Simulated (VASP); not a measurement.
# CdCu2SnTe4 (I-42m) in VASP: a series of runs

The runs below take CdCu2SnTe4 through single point, relaxation of cell and atoms, with PBE, revPBE.

Everything below comes from runs of VASP 6.6.1. Logs are shortened: lines on timing, memory, paths and dates and some standing lists are left out, and cuts for length are marked.

## Step 1: The structure

It takes space group I-42m (No. 121, tetragonal). Conventional cell: a = 6.287 Å, b = 6.287 Å, c = 12.528 Å, α = 90.00°, β = 90.00°, γ = 90.00°. Around Te (site symmetry m) lie 2 Cu at 2.60 Å and 1 Sn at 2.84 Å and 1 Cd at 2.86 Å. Around Sn (site symmetry -42m) lie 4 Te at 2.84 Å. Cd (site symmetry -42m) is surrounded by 4 Te at 2.86 Å. Cu (site symmetry -4) is surrounded by 4 Te at 2.60 Å.

The cell comes from a database or a generator and needn't be the stable form of this composition.

## Step 2: Single point, PBE

Input file INCAR:

```
ALGO = Normal
EDIFF = 1E-6
ENCUT = 520
GGA = PE
ISIF = 2
ISMEAR = 0
LASPH = True
LCHARG = True
LELF = True
LREAL = False
LVHAR = True
LWAVE = False
NELM = 80
PREC = Accurate
SIGMA = 0.012
```

Input file KPOINTS:

```
k-points
0
Gamma
  6 6 6
```

Input file POSCAR:

```
CdCu2SnTe4
1.0
   -3.1433190000      3.1433190000      6.2642200000
    3.1433190000     -3.1433190000      6.2642200000
    3.1433190000      3.1433190000     -6.2642200000
Te Sn Cd Cu
4 1 1 2
Direct
    0.6060950000      0.6060950000      0.4965130000
    0.1095820000      0.1095820000      0.5034870000
    0.3939050000      0.8904180000      0.0000000000
    0.8904180000      0.3939050000      0.0000000000
    0.5000000000      0.5000000000      0.0000000000
    0.0000000000      0.0000000000      0.0000000000
    0.2500000000      0.7500000000      0.5000000000
    0.7500000000      0.2500000000      0.5000000000
```

Potentials or basis: VASP PAW PBE potentials, release 64 (Te, Sn_d, Cd, Cu).

The run is started by

```bash
cat potpaw_PBE.64/Te/POTCAR potpaw_PBE.64/Sn_d/POTCAR potpaw_PBE.64/Cd/POTCAR potpaw_PBE.64/Cu/POTCAR > POTCAR
mpirun -np 1 vasp_std > vasp.out
```

OUTCAR:

```text
EDIFF = 1E-6
   ENCUT = 520
   GGA = PE
   ISIF = 2
   ISMEAR = 0
   LASPH = True
   LREAL = False
   NELM = 80
   PREC = Accurate

 ion  position               nearest neighbor table
   1  0.606  0.606  0.497-   7 2.60   8 2.60   5 2.84   6 2.86
   2  0.110  0.110  0.503-   7 2.60   8 2.60   5 2.84   6 2.86
   3  0.394  0.890  0.000-   8 2.60   7 2.60   5 2.84   6 2.86
   4  0.890  0.394  0.000-   7 2.60   8 2.60   5 2.84   6 2.86
   5  0.500  0.500  0.000-   1 2.84   2 2.84   3 2.84   4 2.84
   6  0.000  0.000  0.000-   2 2.86   3 2.86   4 2.86   1 2.86
   7  0.250  0.750  0.500-   1 2.60   2 2.60   3 2.60   4 2.60
   8  0.750  0.250  0.500-   1 2.60   2 2.60   4 2.60   3 2.60

  LATTYP: Found a body centered tetragonal cell.
 ALAT       =     6.2866380000
 C/A-ratio  =     1.9928680481

  Lattice vectors:

 A1 = (  -3.1433190000,   3.1433190000,   6.2642200000)
 A2 = (   3.1433190000,  -3.1433190000,   6.2642200000)
 A3 = (   3.1433190000,   3.1433190000,  -6.2642200000)

Analysis of symmetry for initial positions (statically):
=====================================================================
 Subroutine PRICEL returns:
 Original cell was already a primitive cell.

 Routine SETGRP: Setting up the symmetry group for a
 body centered tetragonal supercell.

 Subroutine GETGRP returns: Found  8 space group operations
 (whereof  8 operations were pure point group operations)
 out of a pool of 16 trial point group operations.

The static configuration has the point symmetry D_2d.

Analysis of symmetry for dynamics (positions and initial velocities):
=====================================================================
 Subroutine PRICEL returns:
 Original cell was already a primitive cell.

 Routine SETGRP: Setting up the symmetry group for a
 body centered tetragonal supercell.

 Subroutine GETGRP returns: Found  8 space group operations
 (whereof  8 operations were pure point group operations)
 out of a pool of 16 trial point group operations.

The dynamic configuration has the point symmetry D_2d.

 Subroutine INISYM returns: Found  8 space group operations
 (whereof  8 operations are pure point group operations),
 and found     1 'primitive' translations

----------------------------------------------------------------------------------------

                                     Primitive cell

  volume of cell :     247.5734

  direct lattice vectors                    reciprocal lattice vectors
    -3.143319000  3.143319000  6.264220000     0.000000000  0.159067533  0.079818397
     3.143319000 -3.143319000  6.264220000     0.159067533  0.000000000  0.079818397
     3.143319000  3.143319000 -6.264220000     0.159067533  0.159067533  0.000000000

  length of vectors
     7.681234333  7.681234333  7.681234333     0.177970382  0.177970382  0.224955463

  position of ions in fractional coordinates (direct lattice)
     0.606095000  0.606095000  0.496513000
     0.109582000  0.109582000  0.503487000
     0.393905000  0.890418000  0.000000000
     0.890418000  0.393905000  0.000000000
     0.500000000  0.500000000  0.000000000
     0.000000000  0.000000000  0.000000000
     0.250000000  0.750000000  0.500000000
     0.750000000  0.250000000  0.500000000

  ion indices of the primitive-cell ions
   primitive index   ion index
                 1           1
                 2           2
                 3           3
                 4           4
                 5           5
                 6           6
                 7           7
                 8           8

----------------------------------------------------------------------------------------

 KPOINTS: k-points

Automatic generation of k-mesh.
 Grid dimensions read from file:
 generate k-points for:    6    6    6

 Generating k-lattice:

  Cartesian coordinates                     Fractional coordinates (reciprocal lattice)
     0.000000000  0.026511256  0.013303066     0.166666667 -0.000000000  0.000000000
     0.026511256  0.000000000  0.013303066    -0.000000000  0.166666667  0.000000000
     0.026511256  0.026511256  0.000000000     0.000000000  0.000000000  0.166666667

  Length of vectors
     0.029661730  0.029661730  0.037492577

  Shift w.r.t. Gamma in fractional coordinates (k-lattice)
     0.000000000  0.000000000  0.000000000

 Subroutine IBZKPT returns following result:
 ===========================================

 Found     30 irreducible k-points:

 Following reciprocal coordinates:
            Coordinates               Weight
  0.000000  0.000000  0.000000      1.000000
  0.166667  0.000000  0.000000      8.000000
  0.333333 -0.000000  0.000000      8.000000
  0.500000  0.000000  0.000000      4.000000
  0.166667  0.166667  0.000000      8.000000
  0.333333  0.166667  0.000000     16.000000
[... 16 lines left out ...]
 -0.333333 -0.333333  0.166667      8.000000
 -0.166667 -0.333333  0.166667      8.000000
 [... further k-points ...]
   k-points           NKPTS =     30   k-points in BZ     NKDIM =     30   number of bands    NBANDS=     43
   number of dos      NEDOS =    301   number of ions     NIONS =      8
   total plane-waves  NPLWV = 216000
   dimension x,y,z NGX =    60 NGY =   60 NGZ =   60
   dimension x,y,z NGXF=   120 NGYF=  120 NGZF=  120
   ions per type =               4   1   1   2
   NGX,Y,Z   is equivalent  to a cutoff of  12.99, 12.99, 12.99 a.u.
   NGXF,Y,Z  is equivalent  to a cutoff of  25.97, 25.97, 25.97 a.u.
 SYSTEM =  unknown system
   PREC   = accura    normal or accurate (medium, high low for compatibility)
   ISTART =      0    job   : 0-new  1-cont  2-samecut
   ICHARG =      2    charge: 1-file 2-atom 10-const
   ISPIN  =      1    spin polarized calculation?
   LNONCOLLINEAR =      F non collinear calculations
   LSORBIT =      F    spin-orbit coupling
   LASPH  =      T    aspherical Exc in radial PAW
   ENCUT  =  520.0 eV  38.22 Ry    6.18 a.u.  14.28 14.28 14.28*2*pi/ulx,y,z
   NELM   =     80;   NELMIN=  2; NELMDL= -5     # of ELM steps
   EDIFF  = 0.1E-05   stopping-criterion for ELM
   LREAL  =      F    real-space projection
   EDIFFG = 0.1E-04   stopping-criterion for IOM
   NSW    =      0    number of steps for IOM
   IBRION =     -1    ionic relax: 0-MD 1-quasi-New 2-CG
   NFREE  =      0    steps in history (QN), initial steepest desc. (CG)
   ISIF   =      2    stress and relaxation
   ISYM   =      2    0-nonsym 1-usesym 2-fastsym
   POTIM  = 0.5000    time-step for ionic-motion
   TEBEG  =    0.0;   TEEND  =   0.0 temperature during run
   PSTRESS=    0.0 pullay stress
   NELECT =      72.0000    total number of electrons
   NUPDOWN=      -1.0000    fix difference up-down
   EMIN   =  10.00;   EMAX   =-10.00  energy-range for DOS
   EFERMI =   0.00;   METHOD = LEGACY
   ISMEAR =     0;   SIGMA  =   0.01  broadening in eV -4-tet -1-fermi 0-gaus
   EFERMI_NEDOS =   21; number of points for ismear=-14 and -15
   IALGO  =     38    algorithm
   IMIX   =      4    mixing-type and parameters
     AMIX     =   0.40;   BMIX     =  1.00
     AMIX_MAG =   1.60;   BMIX_MAG =  1.00
  volume/ion in A,a.u.               =      30.95       208.84
  Fermi-wavevector in a.u.,A,eV,Ry     =   1.084637  2.049666 16.006399  1.176437
  Thomas-Fermi vector in A             =   2.220732
   LORBIT       =      0    0 simple, 1 ext, 2 COOP (PROOUT), +10 PAW based schemes
   GGA     = PE    functional components
   LHFCALC =     F    Hartree Fock is set to
   AEXX    =    0.0000 exact exchange contribution
   IVDW    =     0    specifies the selected vdW correction
   LEPSILON=     F    determine dielectric tensor
   LRPA    =     F    only Hartree local field effects (RPA)
 non-spin polarized calculation
 Gauss-broadening in eV      SIGMA  =   0.01
  energy-cutoff  :      520.00
  volume of cell :      247.57
 maximum number of plane-waves:      6692
 NGX is ok and might be reduce to    60
   NGX = 29   NGY = 29   NGZ = 29

 number of electron      72.0000017 magnetization

 Free energy of the ion-electron system (eV)
  ---------------------------------------------------
  ext. energy  EPLUGINS =         0.00000000
  ---------------------------------------------------
  free energy    TOTEN  =       -26.39454284 eV

  energy without entropy =      -26.39444352  energy(sigma->0) =      -26.39449318

 E-fermi :   4.2886     XC(G=0):  -8.8415

 val. band max:        4.2768216397   @ k =  -0.1667   0.1667   0.0000
 cond. band min:       4.2894395710   @ k =   0.0000   0.0000   0.0000
 fundamental gap:      0.0126179313
 Fermi energy:         4.2886479272

 k-point     1 :       0.0000    0.0000    0.0000
  band No.  band energies     occupation
      1     -17.7021      2.00000
      2     -17.7021      2.00000
      3     -17.7008      2.00000
      4     -17.6739      2.00000
      5     -17.6676      2.00000
      6      -7.8831      2.00000
[... 35 lines left out ...]
     42       7.0196      0.00000
     43       7.9660      0.00000

 k-point     2 :       0.1667    0.0000    0.0000
  band No.  band energies     occupation
      1     -17.7021      2.00000
      2     -17.7021      2.00000
      3     -17.7008      2.00000
      4     -17.6739      2.00000
      5     -17.6676      2.00000
      6      -7.8130      2.00000
[... 35 lines left out ...]
     42       7.2068      0.00000
     43       8.2684      0.00000

 k-point     3 :       0.3333   -0.0000    0.0000
  band No.  band energies     occupation
      1     -17.7021      2.00000
      2     -17.7021      2.00000
      3     -17.7008      2.00000
      4     -17.6739      2.00000
      5     -17.6675      2.00000
      6      -7.6246      2.00000
[... 35 lines left out ...]
     42       7.8983      0.00000
     43       8.1923      0.00000

 k-point     4 :       0.5000    0.0000    0.0000
  band No.  band energies     occupation
      1     -17.7021      2.00000
      2     -17.7020      2.00000
      3     -17.7008      2.00000
      4     -17.6739      2.00000
      5     -17.6675      2.00000
      6      -7.4544      2.00000
[... 863 lines left out ...]
     42       7.9286      0.00000
     43       8.3961      0.00000

 k-point    23 :      -0.3333   -0.3333    0.1667
  band No.  band energies     occupation
      1     -17.7021      2.00000
      2     -17.7021      2.00000
      3     -17.7008      2.00000
      4     -17.6739      2.00000
      5     -17.6675      2.00000
      6      -7.5561      2.00000
[... 35 lines left out ...]
     42       7.5471      0.00000
     43       8.1589      0.00000

 k-point    24 :      -0.1667   -0.3333    0.1667
  band No.  band energies     occupation
      1     -17.7021      2.00000
      2     -17.7020      2.00000
      3     -17.7008      2.00000
      4     -17.6739      2.00000
      5     -17.6675      2.00000
      6      -7.6957      2.00000
[... 35 lines left out ...]
     42       7.3719      0.00000
     43       8.0480      0.00000

 [... further k-points ...]

------------------------ aborting loop because EDIFF is reached ----------------------------------------

  FORCE on cell =-STRESS in cart. coord.  units (eV):
  Direction    XX          YY          ZZ          XY          YZ          ZX
  --------------------------------------------------------------------------------------
  -------------------------------------------------------------------------------------
  Total        0.6816730      0.6816730      0.4055544      0.0000000      0.0000000      0.0000000
  in kB        4.4114644      4.4114644      2.6245555      0.0000000      0.0000000      0.0000000
  external PRESSURE =       3.8158281 kB  Pullay stress =       0.0000000 kB

 VOLUME and BASIS-vectors are now :
 -----------------------------------------------------------------------------
  energy-cutoff  :      520.00
  volume of cell :      247.57
      direct lattice vectors                 reciprocal lattice vectors
    -3.143319000  3.143319000  6.264220000     0.000000000  0.159067533  0.079818397
     3.143319000 -3.143319000  6.264220000     0.159067533  0.000000000  0.079818397
     3.143319000  3.143319000 -6.264220000     0.159067533  0.159067533  0.000000000

 POSITION                                       TOTAL-FORCE (eV/Angst)
 -----------------------------------------------------------------------------------
      1.56070      1.56070      4.48316         0.007124      0.007124     -0.019850
      1.58262      1.58262     -1.78106        -0.007124     -0.007124     -0.019850
      1.56070     -1.56070      8.04528         0.007124     -0.007124      0.019850
     -1.56070      1.56070      8.04528        -0.007124      0.007124      0.019850
      0.00000      0.00000      6.26422         0.000000     -0.000000      0.000000
      0.00000      0.00000      0.00000         0.000000     -0.000000      0.000000
      3.14332      0.00000      3.13211         0.000000     -0.000000      0.000000
      0.00000      3.14332      3.13211         0.000000     -0.000000      0.000000
 -----------------------------------------------------------------------------------
    total drift:                                0.000013      0.000013      0.000012

  FREE ENERGIE OF THE ION-ELECTRON SYSTEM (eV)
  ---------------------------------------------------
  free  energy   TOTEN  =       -26.3945428351 eV

  energy  without entropy=      -26.3944435223  energy(sigma->0) =      -26.39449318
```

It took 16 min on 1 thread of Intel Xeon Platinum 8259CL at 2.50GHz (Skylake/Cascade Lake), shared host; peak memory 0.72 GiB.

Results:

- Free energy: -26.3945 eV
- Pressure: 0.4 GPa
- Largest force: 0.022 eV/Å
- Band gap on the k mesh: none (metal or under the smearing width)

Forces in eV/Å, atoms in the order of the input:
```
Te   0.007  0.007 -0.020
Te  -0.007 -0.007 -0.020
Te   0.007 -0.007  0.020
Te  -0.007  0.007  0.020
Sn   0.000  0.000  0.000
Cd   0.000  0.000  0.000
Cu   0.000  0.000  0.000
Cu   0.000  0.000  0.000
```

(Part 1 of 2 ends here.)
